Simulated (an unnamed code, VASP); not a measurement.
# Cross-check of NbC (Niobocarbide) between VASP and the unnamed code

Aim: how closely do two programs agree when they are given the same cell, functional and k mesh? The cell is a member of a volume series, scaled by 1.02 from a relaxed one, so a pressure remains.

Method: plane waves, with VASP 6.6.1 beside it; single point at PBE with D3(BJ), in the unnamed code.

**1. The structure**

It takes space group Fm-3m (No. 225, cubic). The conventional cell has a = 4.477 Å, b = 4.477 Å, c = 4.477 Å, α = 90.00°, β = 90.00°, γ = 90.00°. Nearest to Nb lie 6 C at 2.24 Å. Nearest to C lie 6 Nb at 2.24 Å. Farther neighbours are not listed.

Coordinates:

```
Nb C
1.0
     0.00000    2.23851    2.23851
     2.23851    0.00000    2.23851
     2.23851    2.23851    0.00000
Nb C
1 1
Direct
  0.00000 0.00000 0.00000
  0.50000 0.50000 0.50000
```

**2. VASP: single point, PBE with D3(BJ), volume scaled by 1.02**

With cell and atoms fixed, the geometry can't cause a difference; cores, projectors, grids and the points listed under the comparison can.

Lines of VASP's logs that name or quote its potential files are left out.

INCAR reads:

```
SYSTEM = NbC
PREC = Accurate
ENCUT = 520
EDIFF = 1E-06
NELM = 100
ISMEAR = 0
SIGMA = 0.05
LREAL = .FALSE.
ALGO = Normal
GGA = PE
IVDW = 12
NBANDS = 14
LASPH = .TRUE.
LORBIT = 11
LWAVE = .FALSE.
LCHARG = .FALSE.
KPAR = 2
ISIF = 2
```

POSCAR reads:

```
NbC
1.0
    0.0000000000      2.2385061886      2.2385061886
    2.2385061886      0.0000000000      2.2385061886
    2.2385061886      2.2385061886      0.0000000000
Nb C
1 1
Direct
    0.0000000000      0.0000000000      0.0000000000
    0.5000000000      0.5000000000      0.5000000000
```

KPOINTS reads:

```
Automatic mesh
0
Gamma
7 7 7
0 0 0
```

Potentials, in the order of the species: Nb_sv and C (PBE family, release 64).

On the command line:

```console
$ mpirun -np 2 vasp_std
```

Numbers of over 12 decimals in the logs are rounded to 6 here.

The program printed:

```text
[banner, memory and clock lines left out]
running    2 mpi-ranks, on    1 nodes
 distrk:  each k-point on    1 cores,    2 groups
 distr:  one band on    1 cores,    1 groups

 POSCAR found type information on POSCAR NbC
 POSCAR found :  2 types and       2 ions
 LDA part: xc-table for (Slater+PW92), standard interpolation
 POSCAR, INCAR and KPOINTS ok, starting setup
 FFT: planning ... GRIDC
 FFT: planning ... GRID_SOFT
 FFT: planning ... GRID
 WAVECAR not read
 entering main loop
       N       E                     dE             d eps       ncg     rms          rms(c)
DAV:   1     0.146817242134E+03    0.14682E+03   -0.89106E+03   560   0.120E+03
DAV:   2    -0.169078097607E+02   -0.16373E+03   -0.15541E+03   674   0.435E+02
DAV:   3    -0.238345417907E+02   -0.69267E+01   -0.67548E+01   820   0.764E+01
DAV:   4    -0.242817587330E+02   -0.44722E+00   -0.44646E+00   810   0.193E+01
DAV:   5    -0.243053831610E+02   -0.23624E-01   -0.23616E-01   836   0.311E+00    0.129E+01
DAV:   6    -0.206470292606E+02    0.36584E+01   -0.98965E+00   836   0.329E+01    0.354E+00
DAV:   7    -0.205488051310E+02    0.98224E-01   -0.54589E-01   744   0.815E+00    0.238E+00
DAV:   8    -0.205521331187E+02   -0.33280E-02   -0.17561E-01   886   0.439E+00    0.155E+00
DAV:   9    -0.205411507885E+02    0.10982E-01   -0.39253E-02   794   0.207E+00    0.354E-01
DAV:  10    -0.205416428843E+02   -0.49210E-03   -0.14723E-03   750   0.474E-01    0.383E-02
DAV:  11    -0.205416091236E+02    0.33761E-04   -0.12456E-04   714   0.900E-02    0.152E-02
DAV:  12    -0.205416082646E+02    0.85900E-06   -0.79764E-06   776   0.305E-02
   1 F= -.21515334E+02 E0= -.21514319E+02  d E =-.203090E-02
```

OUTCAR, selected parts (step 2):

```text
ion  position               nearest neighbor table
   1  0.000  0.000  0.000-   2 2.24   2 2.24   2 2.24   2 2.24   2 2.24   2 2.24
   2  0.500  0.500  0.500-   1 2.24   1 2.24   1 2.24   1 2.24   1 2.24   1 2.24

  LATTYP: Found a face centered cubic cell.
 ALAT       =     4.4770123772

 Subroutine GETGRP returns: Found 48 space group operations
 (whereof 48 operations were pure point group operations)

The static configuration has the point symmetry O_h .

 Found     20 irreducible k-points:

   k-points           NKPTS =     20   k-points in BZ     NKDIM =     20   number of bands    NBANDS=     14

   dimension x,y,z NGX =    24 NGY =   24 NGZ =   24
   dimension x,y,z NGXF=    48 NGYF=   48 NGZF=   48

   ENCUT  =  520.0 eV  38.22 Ry    6.18 a.u.   5.89  5.89  5.89*2*pi/ulx,y,z

   NELECT =      17.0000    total number of electrons

 k-points in reciprocal lattice and weights: Automatic mesh
   0.00000000  0.00000000  0.00000000       0.003
   0.14285714  0.00000000  0.00000000       0.023
   0.28571429  0.00000000  0.00000000       0.023
   0.42857143  0.00000000  0.00000000       0.023
   0.14285714  0.14285714  0.00000000       0.017
   0.28571429  0.14285714  0.00000000       0.070
   0.42857143  0.14285714  0.00000000       0.070
  -0.42857143  0.14285714  0.00000000       0.070
  -0.28571429  0.14285714  0.00000000       0.070
[...]
-0.42857143  0.42857143  0.14285714       0.070
  -0.28571429  0.42857143  0.14285714       0.070

 average (electrostatic) potential at core
       1 -77.0201       2 -42.3863

 E-fermi :  12.6151

 k-point     1 :       0.0000    0.0000    0.0000
  band No.  band energies     occupation
    ...
      7      11.1942      2.00000
      8      11.1942      2.00000
      9      12.3076      2.00000
     10      12.3076      2.00000
     11      12.3076      2.00000
     12      12.8420      0.00000
     13      12.8420      0.00000
     14      20.0768      0.00000

 k-point     2 :       0.1429    0.0000    0.0000
  band No.  band energies     occupation
    ...
      6       9.5816      2.00000
      7      10.0061      2.00000
      8      10.0061      2.00000
      9      11.8756      2.00000
     10      11.8756      2.00000
     11      13.0321      0.00000
     12      15.4610      0.00000
     13      15.4610      0.00000
     14      20.9096      0.00000

 k-point     3 :       0.2857    0.0000    0.0000
  band No.  band energies     occupation
    ...
      4     -19.0478      2.00000
      5       0.8750      2.00000
      6       7.3005      2.00000
      7       8.3752      2.00000
      8       8.3752      2.00000
      9      13.0731      0.00000
     10      13.0731      0.00000
     11      13.9322      0.00000
     12      18.5410      0.00000
     13      18.5410      0.00000
    ...

 Edisp (eV)   -0.97373

  Total      -0.85843    -0.85843    -0.85843    -0.00000    -0.00000     0.00000
  in kB     -61.30680   -61.30680   -61.30680    -0.00000    -0.00000     0.00000
  external pressure =      -61.31 kB  Pullay stress =        0.00 kB

  energy-cutoff  :      520.00
  volume of cell :       22.43
      direct lattice vectors                 reciprocal lattice vectors
     0.000000000  2.238506189  2.238506189    -0.223363242  0.223363242  0.223363242
     2.238506189  0.000000000  2.238506189     0.223363242 -0.223363242  0.223363242
     2.238506189  2.238506189  0.000000000     0.223363242  0.223363242 -0.223363242

 POSITION                                       TOTAL-FORCE (eV/Angst)
 -----------------------------------------------------------------------------------
      0.00000      0.00000      0.00000        -0.000000      0.000000     -0.000000
      2.23851      2.23851      2.23851         0.000000     -0.000000      0.000000
 -----------------------------------------------------------------------------------
    total drift:                                0.000000     -0.000000     -0.000000

  FREE ENERGIE OF THE ION-ELECTRON SYSTEM (eV)
  ---------------------------------------------------
  free  energy   TOTEN  =       -21.5153343386 eV

  energy  without entropy=      -21.5133034393  energy(sigma->0) =      -21.51431889

 total charge
# of ion       s       p       d       tot
------------------------------------------
    1        2.166   6.083   2.376  10.625
    2        0.878   1.538   0.000   2.415
--------------------------------------------------
tot          3.043   7.621   2.376  13.040

[... 3 further parts left out ...]
```

This run has no spin polarisation. Its electron count is odd, so without a moment it is a metal by construction. The scan keeps the cell's shape and the fractional positions fixed. Dispersion corrections of this kind ignore metallic screening and tend to overbind metals.

**3. The unnamed code: single point, PBE with D3(BJ), volume scaled by 1.02**

The unnamed code runs on its default PAW (the set named soft_2) files.

The same cell, functional, mesh and smearing now go to the unnamed code, which takes its cutoff from its data sets.

input.yaml reads:

```yaml
crystal:
  lattice:
    - [0.0, 2.2385061886, 2.2385061886]
    - [2.2385061886, 0.0, 2.2385061886]
    - [2.2385061886, 2.2385061886, 0.0]
  atoms:
    - { symbol: Nb, position: [0.0, 0.0, 0.0] }
    - { symbol: C, position: [0.5, 0.5, 0.5] }
hamiltonian:
  xc: pbe
  pseudopotentials: { kind: paw }
  dispersion: d3bj
kpoints:
  mp_grid: { grid: [7, 7, 7] }
scf:
  occupations: { method: gaussian, width: 0.05 }
  n_extra_bands: 4
output:
  forces: true
  stress: true
  eigenvalues: true
  write_density: true
  write_potential: true
  elf: true
  volumetric_format: npy
```

On the command line:

```console
$ dft run input.yaml --threads 2 --pin off --max-ram 4608MiB --backend cpu --events-out ev --progress --plain --runs-dir out
```

The program printed:

```text
scf.n_extra_bands = 4 over 9 filled bands (N_el = 17.0): the run solves 13 bands
Engine: dft, aarch64-unknown-linux-gnu
Pseudopotentials: kind: paw
Pseudopotential: Nb, paw, valence charge 13, recommended cutoff 420 eV (normal), Nb.paw
Pseudopotential: C, paw, valence charge 4, recommended cutoff 420 eV (normal), C.paw
Functional definition: PBE
  parameter kappa = 0.804
  parameter beta = 0.066725
  exchange = pbe_x(kappa = kappa, mu = beta*pi^2/3)
  correlation = pbe_c(beta = beta)
Crystal: 2 atoms, lattice volume = 22.434 Å³
Basis set: ecut = 420 eV, 411 PW (Γ), exchange–correlation on 48×48×48 points (8 copies of the dense FFT grid, shifted against one another)
Bands: 13, of which v1, the nominal top of the filled ones, is band 9 counted from 1 (8 counted from 0)
Symmetry: 48 space group operations
Space group: Fm-3m (ITA 225), of the structure as read, at distance tolerance 2.8e-5 Å
k-points: 20 of 343
Non-local potential: Nb, projectors of the file, l = 0: 3, l = 1: 2, l = 2: 2, l = 3: 1
Non-local potential: C, projectors of the file, l = 0: 2, l = 1: 2, l = 2: 1
PAW form: soft (Blöchl's): semilocal exchange-correlation on the pseudo side does not see the compensation charge
PAW one-centre angular grid: Nb, 590 points (default); XC on 64 Gauss nodes
PAW one-centre angular grid: C, 110 points (default); XC on 64 Gauss nodes
Initial density: superposition of atomic densities (neutral atoms: chi_scale 0, normalization atom), corrected by the library's trained network
Initial wavefunctions: pseudopotential atomic-orbital guess
Functional: x = pbe(κ = 0.804, μ = 0.219515), c = pbe(β = 0.066725)
SCF iter   1: F=—  HF=-4805.288820 eV  |F-HF|=—  |Δ(HF+E_count)|=         —  Δρ=6.30e-3  dr2=1.20e-2  ethr=1.77e-3  ⟨swp⟩=5.2  Hψ=1353  notcnv=0
preconditioner: auto → none  [insulator: Δε(μ)=0.107 eV  Ē_g=9.342 eV  σ=0.050 eV  W_gap=0.60  n_scr=8 (ndim 8)  ℏωp=23.5 eV  f_vac=0.000  D(μ)=1.56/eV (n_scr^D=14)  ε∞_Penn≈7.3]
SCF iter   2: F=—  HF=-4805.286396 eV  |F-HF|=—  |Δ(HF+E_count)|=   2.42e-3  Δρ=2.63e-3  dr2=2.03e-3  ethr=7.06e-5  ⟨swp⟩=1.2  Hψ=424  notcnv=0  defer=2
SCF iter   3: F=—  HF=-4805.285980 eV  |F-HF|=—  |Δ(HF+E_count)|=   4.16e-4  Δρ=2.26e-4  dr2=7.38e-6  ethr=1.19e-5  ⟨swp⟩=2.1  Hψ=314  notcnv=0  defer=2
SCF iter   4: F=—  HF=-4805.285978 eV  |F-HF|=—  |Δ(HF+E_count)|=   1.73e-6  Δρ=3.91e-5  dr2=2.12e-7  ethr=4.34e-8  ⟨swp⟩=2.4  Hψ=385  notcnv=0  defer=2
iter 5 did not close the SCF: its close was put off for the readings that it lacked (scf_convergence_deferred on its scf_iter line)
SCF iter   5: F=-4805.285978 eV  HF=-4805.285978 eV  |F-HF|=9.36e-9  |Δ(HF+E_count)|=   2.58e-8  Δρ=1.24e-5  dr2=1.23e-8  ethr=1.25e-9  ⟨swp⟩=2.2  Hψ=426  notcnv=0  defer=2
SCF iter   6: F=-4805.285978 eV  HF=-4805.285978 eV  |F-HF|=3.25e-10  |Δ(HF+E_count)|=   1.27e-8  Δρ=1.85e-6  dr2=5.13e-10  ethr=7.22e-11  ⟨swp⟩=6.2  Hψ=1397  notcnv=0
SCF 1 converged in 6 iterations: F = -4805.285978 eV  dr2 = 5.13e-10
  greatest PAW one-centre occupation: 0.998 electrons in one spin orbital (limit 2), on the Nb atom at site 0 (counted from 0), in its partial waves of l = 0
SCF converged after 6 iterations
Free energy (F): -4805.285978 eV
Harris-Foulkes:  -4805.285978 eV  (|F-HF|=3.25e-10)
Internal energy: -4805.283941 eV  (E = F + TS)
E sigma→0 (E₀):  -4805.284960 eV
Entropy (-TS):   -0.002037 eV (-1.019 meV/atom)
Fermi energy:    18.800377 eV
--- Per-component energies (eV) ---
  E_band       = -34.709361
  E_kinetic    = 484.368878
  E_local      = -703.491933  (includes V_loc(G=0)·N_el)
  E_nonlocal   = 143.663836
  E_hartree    = 213.893602
  E_xc         = -225.138340
  E_vxc        = -274.613659  (∫ρ·V_xc dr)
  E_paw        = -3171.294039  (= ΣΔE_a)
  E_vpaw       = -112.423933  (= ΣTr[D̂ρ^β])
  E_aug_tail   = 0.000013  (compensation charges beyond the density's cutoff)
  E_ewald      = -1546.311969
  E_disp       = -0.973990  (pairwise vdW)
  E_smearing   = -0.002037  (= −TS)
  E_closure    = 0.000000  (closes the sum)
  Σ components = -4805.285978   (vs F -4805.285978, Δ=0.00e0)
--- Forces (eV/Å), atoms counted from 1 ---
  atom   1  Nb    -0.00000000     0.00000000     0.00000000
  atom   2  C      0.00000000     0.00000000     0.00000000
  max |Σ_I F_I| component: 6.64e-30 eV/Å
--- Stress (GPa, compression-positive) ---
       -5.593559      -0.000000       0.000000
       -0.000000      -5.593559       0.000000
       -0.000000      -0.000000      -5.593559
  P = ⅓ Tr σ = -5.5936 GPa (-55.936 kbar)
--- Band table (eV; the first three rows and the last of 20) ---
  k-point 0: bands = [... 5 lower, 17.3792, 17.3792, 17.3792, 18.4903, 18.4903, 18.4903, 19.0292, 19.0292]
  k-point 1: bands = [... 5 lower, 15.7659, 16.1893, 16.1893, 18.0606, 18.0606, 19.2160, 21.6451, 21.6451]
  k-point 2: bands = [... 5 lower, 13.4869, 14.5565, 14.5565, 19.2580, 19.2580, 20.1183, 24.7233, 24.7233]
  k-point 19: bands = [... 5 lower, 13.5478, 14.3723, 14.6278, 19.5408, 20.5912, 21.9802, 24.1440, 24.3883]
```

Wall time 1 s (2 threads of Arm Neoverse N1, shared host); peak memory 0.26 GiB; 1.4 s of CPU time.

The run ends at a pressure of -5.59 GPa.

**4. Differences**

Known differences besides the potentials themselves: the cutoff is 420 eV in the unnamed code and 520 eV in VASP. Total energies have different zeros and are not compared.

Compared:

```tsv
quantity	unnamed code	VASP	difference
pressure (GPa)	-5.59	-6.13	+0.54
pressure without the unnamed code's Pulay correction (GPa)	-5.84	-6.13	+0.29
```

The unnamed code's pressure holds a Pulay correction of 0.25 GPa; VASP's holds none.

**5. Summary of results**

```
difference in pressure (single point, PBE with D3(BJ), volume scaled by 1.02) : 0.54 GPa
```

In words: The difference in pressure is 0.54 GPa (single point, PBE with D3(BJ), volume scaled by 1.02), within the 1 GPa picked in this series as the mark of a large difference. How closely two codes agree says nothing of how well the functional describes the real material.

[Lines on the potential files, build, host, timing and source positions are cut from VASP's logs without a mark.]

[Logs are printed without paths, hosts, clocks, repeated set-up lines and the standing remarks that a program may print on its own settings, such as how far it seeks lower states.]

[Hosts, paths, dates, database ids (printed as entryN), source tags and the programs' standing remarks are cut or masked in the printed files.]
